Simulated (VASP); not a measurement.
# HoSiI4 (Cmmm) in VASP: relaxation of cell and atoms with PBE

Aim: the relaxation of cell and atoms of HoSiI4 with PBE.

Program: VASP 6.6.1. These are calculated values, not measurements. Logs are shortened: lines on timing, memory, paths and dates and some standing lists are left out, and cuts for length are marked.

## Step 1: The cell of the first run

It takes space group Cmmm (No. 65, orthorhombic). The conventional cell has a = 6.918 Å, b = 11.642 Å, c = 5.562 Å, α = 90.00°, β = 90.00°, γ = 90.00°. Ho (site symmetry mmm) has 8 I at 3.39 to 3.40 Å and 4 Si at 4.44 Å within 4.5 Å. Within 5.1 Å of Si (site symmetry mmm) lie 14 I at 3.86 to 4.38 Å and 4 Ho at 4.44 Å. I (site symmetry m2m) has 2 Ho at 3.40 Å and 7 I at 3.41 to 3.95 Å and 3 Si at 3.86 to 3.98 Å within 4.5 Å. I (site symmetry 2/m) has 2 Ho at 3.39 Å and 6 I at 3.41 to 3.46 Å and 4 Si at 4.38 Å within 4.5 Å.

The cell was generated, and may not be a known phase.

## Step 2: Relaxation of cell and atoms, PBE

The input, INCAR:

```
SYSTEM = HoSiI4
  ALGO = Normal
  EDIFF = 1E-7
  EDIFFG = -0.08
  ENCUT = 500
  GGA = PE
  GGA_COMPAT = .False.
  IBRION = 2
  ISIF = 3
  ISMEAR = 0
  LASPH = .True.
  LCHARG = .False.
  LMAXMIX = 6
  LREAL = .False.
  LWAVE = .False.
  NELM = 200
  NELMIN = 4
  NSW = 36
  PREC = Accurate
  SIGMA = 0.2
```

The input, KPOINTS:

```
k-points
0
Gamma
  3 3 3
  0 0 0
```

The input, POSCAR:

```
HoSiI4
1.0
    3.4588361600     -5.8207549700      0.0000000000
    3.4588361600      5.8207549700      0.0000000000
    0.0000000000      0.0000000000      5.5616995500
Ho Si I
1 1 4
Direct
    0.0000000000      0.0000000000      0.5000000000
    0.5000000000      0.5000000000      0.0000000000
    0.1683851400      0.8316148600      0.0000000000
    0.8316148600      0.1683851400      0.0000000000
    0.0000000000      0.5000000000      0.5000000000
    0.5000000000      0.0000000000      0.5000000000
```

Potentials or basis: VASP PAW PBE potentials, release 64 (Ho_3, Si, I), 4f in core.

Launch:

```bash
> cat potpaw_PBE.64/Ho_3/POTCAR potpaw_PBE.64/Si/POTCAR potpaw_PBE.64/I/POTCAR > POTCAR
> mpirun -np 1 vasp_std > vasp.out
```

OUTCAR:

```text
SYSTEM = HoSiI4
   EDIFF = 1E-7
   EDIFFG = -0.08
   ENCUT = 500
   GGA = PE
   IBRION = 2
   ISIF = 3
   ISMEAR = 0
   LASPH = .True.
   LREAL = .False.
   NELM = 200
   NELMIN = 4
   NSW = 36
   PREC = Accurate

 ion  position               nearest neighbor table
   1  0.000  0.000  0.500-   5 3.39   6 3.39   5 3.39   6 3.39   3 3.40   4 3.40   3 3.40   4 3.40

   2  0.500  0.500  0.000-
   3  0.168  0.832  0.000-   1 3.40   1 3.40   6 3.41   5 3.41   5 3.41   6 3.41
   4  0.832  0.168  0.000-   1 3.40   1 3.40   6 3.41   5 3.41   5 3.41   6 3.41
   5  0.000  0.500  0.500-   1 3.39   1 3.39   4 3.41   3 3.41   4 3.41   3 3.41   6 3.46   6 3.46

   6  0.500  0.000  0.500-   1 3.39   1 3.39   4 3.41   3 3.41   4 3.41   3 3.41   5 3.46   5 3.46

  LATTYP: Found a base centered orthorhombic cell.
 ALAT       =     6.9176723200
 B/A-ratio  =     1.6828651895
 C/A-ratio  =     0.8039842439

  Lattice vectors:

 A1 = (   3.4588361600,  -5.8207549700,   0.0000000000)
 A2 = (   3.4588361600,   5.8207549700,   0.0000000000)
 A3 = (   0.0000000000,   0.0000000000,   5.5616995500)

Analysis of symmetry for initial positions (statically):
=====================================================================
 Subroutine PRICEL returns:
 Original cell was already a primitive cell.

 Routine SETGRP: Setting up the symmetry group for a
 base centered orthorhombic supercell.

 Subroutine GETGRP returns: Found  8 space group operations
 (whereof  8 operations were pure point group operations)
 out of a pool of  8 trial point group operations.

The static configuration has the point symmetry D_2h.

Analysis of symmetry for dynamics (positions and initial velocities):
=====================================================================
 Subroutine PRICEL returns:
 Original cell was already a primitive cell.

 Routine SETGRP: Setting up the symmetry group for a
 base centered orthorhombic supercell.

 Subroutine GETGRP returns: Found  8 space group operations
 (whereof  8 operations were pure point group operations)
 out of a pool of  8 trial point group operations.

The dynamic configuration has the point symmetry D_2h.

 Subroutine INISYM returns: Found  8 space group operations
 (whereof  8 operations are pure point group operations),
 and found     1 'primitive' translations

----------------------------------------------------------------------------------------

                                     Primitive cell

  volume of cell :     223.9478

  direct lattice vectors                    reciprocal lattice vectors
     3.458836160 -5.820754970  0.000000000     0.144557295 -0.085899510  0.000000000
     3.458836160  5.820754970  0.000000000     0.144557295  0.085899510  0.000000000
     0.000000000  0.000000000  5.561699550     0.000000000  0.000000000  0.179801154

  length of vectors
     6.770874094  6.770874094  5.561699550     0.168153315  0.168153315  0.179801154

  position of ions in fractional coordinates (direct lattice)
     0.000000000  0.000000000  0.500000000
     0.500000000  0.500000000  0.000000000
     0.168385140  0.831614860  0.000000000
     0.831614860  0.168385140  0.000000000
     0.000000000  0.500000000  0.500000000
     0.500000000  0.000000000  0.500000000

  ion indices of the primitive-cell ions
   primitive index   ion index
                 1           1
                 2           2
                 3           3
                 4           4
                 5           5
                 6           6

----------------------------------------------------------------------------------------

 KPOINTS: k-points

Automatic generation of k-mesh.
 Grid dimensions read from file:
 generate k-points for:    3    3    3

 Generating k-lattice:

  Cartesian coordinates                     Fractional coordinates (reciprocal lattice)
     0.048185765 -0.028633170  0.000000000     0.333333333  0.000000000  0.000000000
     0.048185765  0.028633170  0.000000000     0.000000000  0.333333333  0.000000000
     0.000000000  0.000000000  0.059933718     0.000000000  0.000000000  0.333333333

  Length of vectors
     0.056051105  0.056051105  0.059933718

  Shift w.r.t. Gamma in fractional coordinates (k-lattice)
     0.000000000  0.000000000  0.000000000

 Subroutine IBZKPT returns following result:
 ===========================================

 Found      8 irreducible k-points:

 Following reciprocal coordinates:
            Coordinates               Weight
  0.000000  0.000000  0.000000      1.000000
  0.333333  0.000000  0.000000      4.000000
  0.333333  0.333333  0.000000      2.000000
 -0.333333  0.333333  0.000000      2.000000
  0.000000  0.000000  0.333333      2.000000
  0.333333  0.000000  0.333333      8.000000
  0.333333  0.333333  0.333333      4.000000
 -0.333333  0.333333  0.333333      4.000000
   k-points           NKPTS =      8   k-points in BZ     NKDIM =      8   number of bands    NBANDS=     24
   number of dos      NEDOS =    301   number of ions     NIONS =      6
   total plane-waves  NPLWV = 105000
   dimension x,y,z NGX =    50 NGY =   50 NGZ =   42
   dimension x,y,z NGXF=   100 NGYF=  100 NGZF=   84
   ions per type =               1   1   4
   NGX,Y,Z   is equivalent  to a cutoff of  12.28, 12.28, 12.55 a.u.
   NGXF,Y,Z  is equivalent  to a cutoff of  24.55, 24.55, 25.11 a.u.
 SYSTEM =  HoSiI4
   PREC   = accura    normal or accurate (medium, high low for compatibility)
   ISTART =      0    job   : 0-new  1-cont  2-samecut
   ICHARG =      2    charge: 1-file 2-atom 10-const
   ISPIN  =      1    spin polarized calculation?
   LNONCOLLINEAR =      F non collinear calculations
   LSORBIT =      F    spin-orbit coupling
   LASPH  =      T    aspherical Exc in radial PAW
   ENCUT  =  500.0 eV  36.75 Ry    6.06 a.u.  12.34 12.34 10.14*2*pi/ulx,y,z
   NELM   =    200;   NELMIN=  4; NELMDL= -5     # of ELM steps
   EDIFF  = 0.1E-06   stopping-criterion for ELM
   LREAL  =      F    real-space projection
   EDIFFG = -.8E-01   stopping-criterion for IOM
   NSW    =     36    number of steps for IOM
   IBRION =      2    ionic relax: 0-MD 1-quasi-New 2-CG
   NFREE  =      1    steps in history (QN), initial steepest desc. (CG)
   ISIF   =      3    stress and relaxation
   ISYM   =      2    0-nonsym 1-usesym 2-fastsym
   POTIM  = 0.5000    time-step for ionic-motion
   TEBEG  =    0.0;   TEEND  =   0.0 temperature during run
   PSTRESS=    0.0 pullay stress
   NELECT =      41.0000    total number of electrons
   NUPDOWN=      -1.0000    fix difference up-down
   EMIN   =  10.00;   EMAX   =-10.00  energy-range for DOS
   EFERMI =   0.00;   METHOD = LEGACY
   ISMEAR =     0;   SIGMA  =   0.20  broadening in eV -4-tet -1-fermi 0-gaus
   EFERMI_NEDOS =   21; number of points for ismear=-14 and -15
   IALGO  =     38    algorithm
   IMIX   =      4    mixing-type and parameters
     AMIX     =   0.40;   BMIX     =  1.00
     AMIX_MAG =   1.60;   BMIX_MAG =  1.00
  volume/ion in A,a.u.               =      37.32       251.88
  Fermi-wavevector in a.u.,A,eV,Ry     =   0.929581  1.756653 11.757074  0.864121
  Thomas-Fermi vector in A             =   2.055879
   LORBIT       =      0    0 simple, 1 ext, 2 COOP (PROOUT), +10 PAW based schemes
   GGA     = PE    functional components
   LHFCALC =     F    Hartree Fock is set to
   AEXX    =    0.0000 exact exchange contribution
   IVDW    =     0    specifies the selected vdW correction
   LEPSILON=     F    determine dielectric tensor
   LRPA    =     F    only Hartree local field effects (RPA)
 conjugate gradient relaxation of ions
 non-spin polarized calculation
 Gauss-broadening in eV      SIGMA  =   0.20
  energy-cutoff  :      500.00
  volume of cell :      223.95
 maximum number of plane-waves:      5702
 NGX is ok and might be reduce to    50
   NGX = 25   NGY = 25   NGZ = 21

--------------------------------------- Ionic step        1  -------------------------------------------

 number of electron      41.0000002 magnetization

 Free energy of the ion-electron system (eV)
  ---------------------------------------------------
  ext. energy  EPLUGINS =         0.00000000
  ---------------------------------------------------
  free energy    TOTEN  =       -14.27619537 eV

  energy without entropy =      -14.14094900  energy(sigma->0) =      -14.20857218

------------------------ aborting loop because EDIFF is reached ----------------------------------------

  FORCE on cell =-STRESS in cart. coord.  units (eV):
  Direction    XX          YY          ZZ          XY          YZ          ZX
  --------------------------------------------------------------------------------------
  -------------------------------------------------------------------------------------
  Total        2.8202639     -9.4129335      5.3490930     -0.0000000      0.0000000      0.0000000
  in kB       20.1768567    -67.3424239     38.2687171     -0.0000000      0.0000000      0.0000000
  external PRESSURE =      -2.9656167 kB  Pullay stress =       0.0000000 kB
[... 101 lines left out ...]
  FREE ENERGIE OF THE ION-ELECTRON SYSTEM (eV)
  ---------------------------------------------------
  free  energy   TOTEN  =       -12.4191594048 eV

  energy  without entropy=      -12.2761002913  energy(sigma->0) =      -12.34762985

[... ionic steps 4 to 14 ...]

--------------------------------------- Ionic step       15  -------------------------------------------

 number of electron      41.0000006 magnetization

------------------------ aborting loop because EDIFF is reached ----------------------------------------

  FORCE on cell =-STRESS in cart. coord.  units (eV):
  Direction    XX          YY          ZZ          XY          YZ          ZX
  --------------------------------------------------------------------------------------
  -------------------------------------------------------------------------------------
  Total        0.4385190     -0.7624536     -0.2509028     -0.0000000      0.0000000      0.0000000
  in kB        2.9159084     -5.0698946     -1.6683646     -0.0000000      0.0000000      0.0000000
  external PRESSURE =      -1.2741169 kB  Pullay stress =       0.0000000 kB
[... 65 lines left out ...]
  energy  without entropy=      -17.2849538337  energy(sigma->0) =      -17.33679128

--------------------------------------- Ionic step       17  -------------------------------------------

 number of electron      41.0000005 magnetization

 Free energy of the ion-electron system (eV)
  ---------------------------------------------------
  ext. energy  EPLUGINS =         0.00000000
  ---------------------------------------------------
  free energy    TOTEN  =       -17.39349423 eV

  energy without entropy =      -17.28970718  energy(sigma->0) =      -17.34160070

 E-fermi :   3.5189     XC(G=0):  -8.0797

 val. band max:        3.5040644040   @ k =   0.3333   0.3333   0.3333
 cond. band min:       3.5554058165   @ k =   0.3333   0.0000   0.3333
 fundamental gap:      0.0513414125
 Fermi energy:         3.5188794409

 k-point     1 :       0.0000    0.0000    0.0000
  band No.  band energies     occupation
      1     -22.7549      2.00000
      2     -22.7208      2.00000
      3     -22.6923      2.00000
      4     -10.1641      2.00000
      5      -9.4559      2.00000
      6      -9.3797      2.00000
[... 238 lines left out ...]
  FREE ENERGIE OF THE ION-ELECTRON SYSTEM (eV)
  ---------------------------------------------------
  free  energy   TOTEN  =       -17.3934942279 eV

  energy  without entropy=      -17.2897071813  energy(sigma->0) =      -17.34160070

 reached required accuracy - stopping structural energy minimisation
```

Wall time 12 min (1 thread of Intel Xeon Platinum 8259CL at 2.50GHz (Skylake/Cascade Lake), shared host); peak memory 0.35 GiB.

Results:

* Free energy: -17.3935 eV
* Relaxed volume: 40.07 Å³/atom
* Relaxed cell: a = 6.168 Å, b = 6.168 Å, c = 6.325 Å, α = 90.00°, β = 90.00°, γ = 92.09°
* Space group after relaxing (to 0.1 Å): Cmmm (No. 65)
* Pressure after relaxing: 0.0 GPa
* Largest force after relaxing: 0.061 eV/Å
* Band gap on the k mesh: zero (an odd number of electrons rules out a gap without spin polarisation)

Forces in eV/Å, atoms in the order of the input:
```
Ho   0.000  0.000  0.000
Si   0.000  0.000  0.000
I    0.000  0.061  0.000
I    0.000 -0.061  0.000
I    0.000  0.000  0.000
I    0.000  0.000  0.000
```

Final structure:
```cif
data_structure
_symmetry_space_group_name_H-M 'P 1'
_symmetry_Int_Tables_number 1
_cell_length_a 6.1675
_cell_length_b 6.1675
_cell_length_c 6.3250
_cell_angle_alpha 90.000
_cell_angle_beta 90.000
_cell_angle_gamma 92.094
_cell_volume 240.43
loop_
_atom_site_label
_atom_site_type_symbol
_atom_site_fract_x
_atom_site_fract_y
_atom_site_fract_z
_atom_site_occupancy
Ho1 Ho 0.00000 0.00000 0.50000 1
Si1 Si 0.50000 0.50000 0.00000 1
I1 I 0.18937 0.81063 0.00000 1
I2 I 0.81063 0.18937 0.00000 1
I3 I 0.00000 0.50000 0.50000 1
I4 I 0.50000 0.00000 0.50000 1
```

Caveat: the k points lie up to 0.34 Å⁻¹ apart in the final cell, too coarse for converged energies and pressures of a metal; the highest band is partly filled, so the run has too few bands; spin-orbit coupling is left out, which moves the levels of the heavy elements; the 4f electrons are frozen in the core, so they carry no moment and show no levels; an odd number of electrons without spin polarisation forces a metal; a magnetic or distorted state may lie lower; the run has no spin polarisation; the relaxation stopped at a loose force limit of 0.08 eV/Å, so its end isn't a converged minimum.

The gap in the log of VASP goes by the Fermi energy; the results here count the filled bands.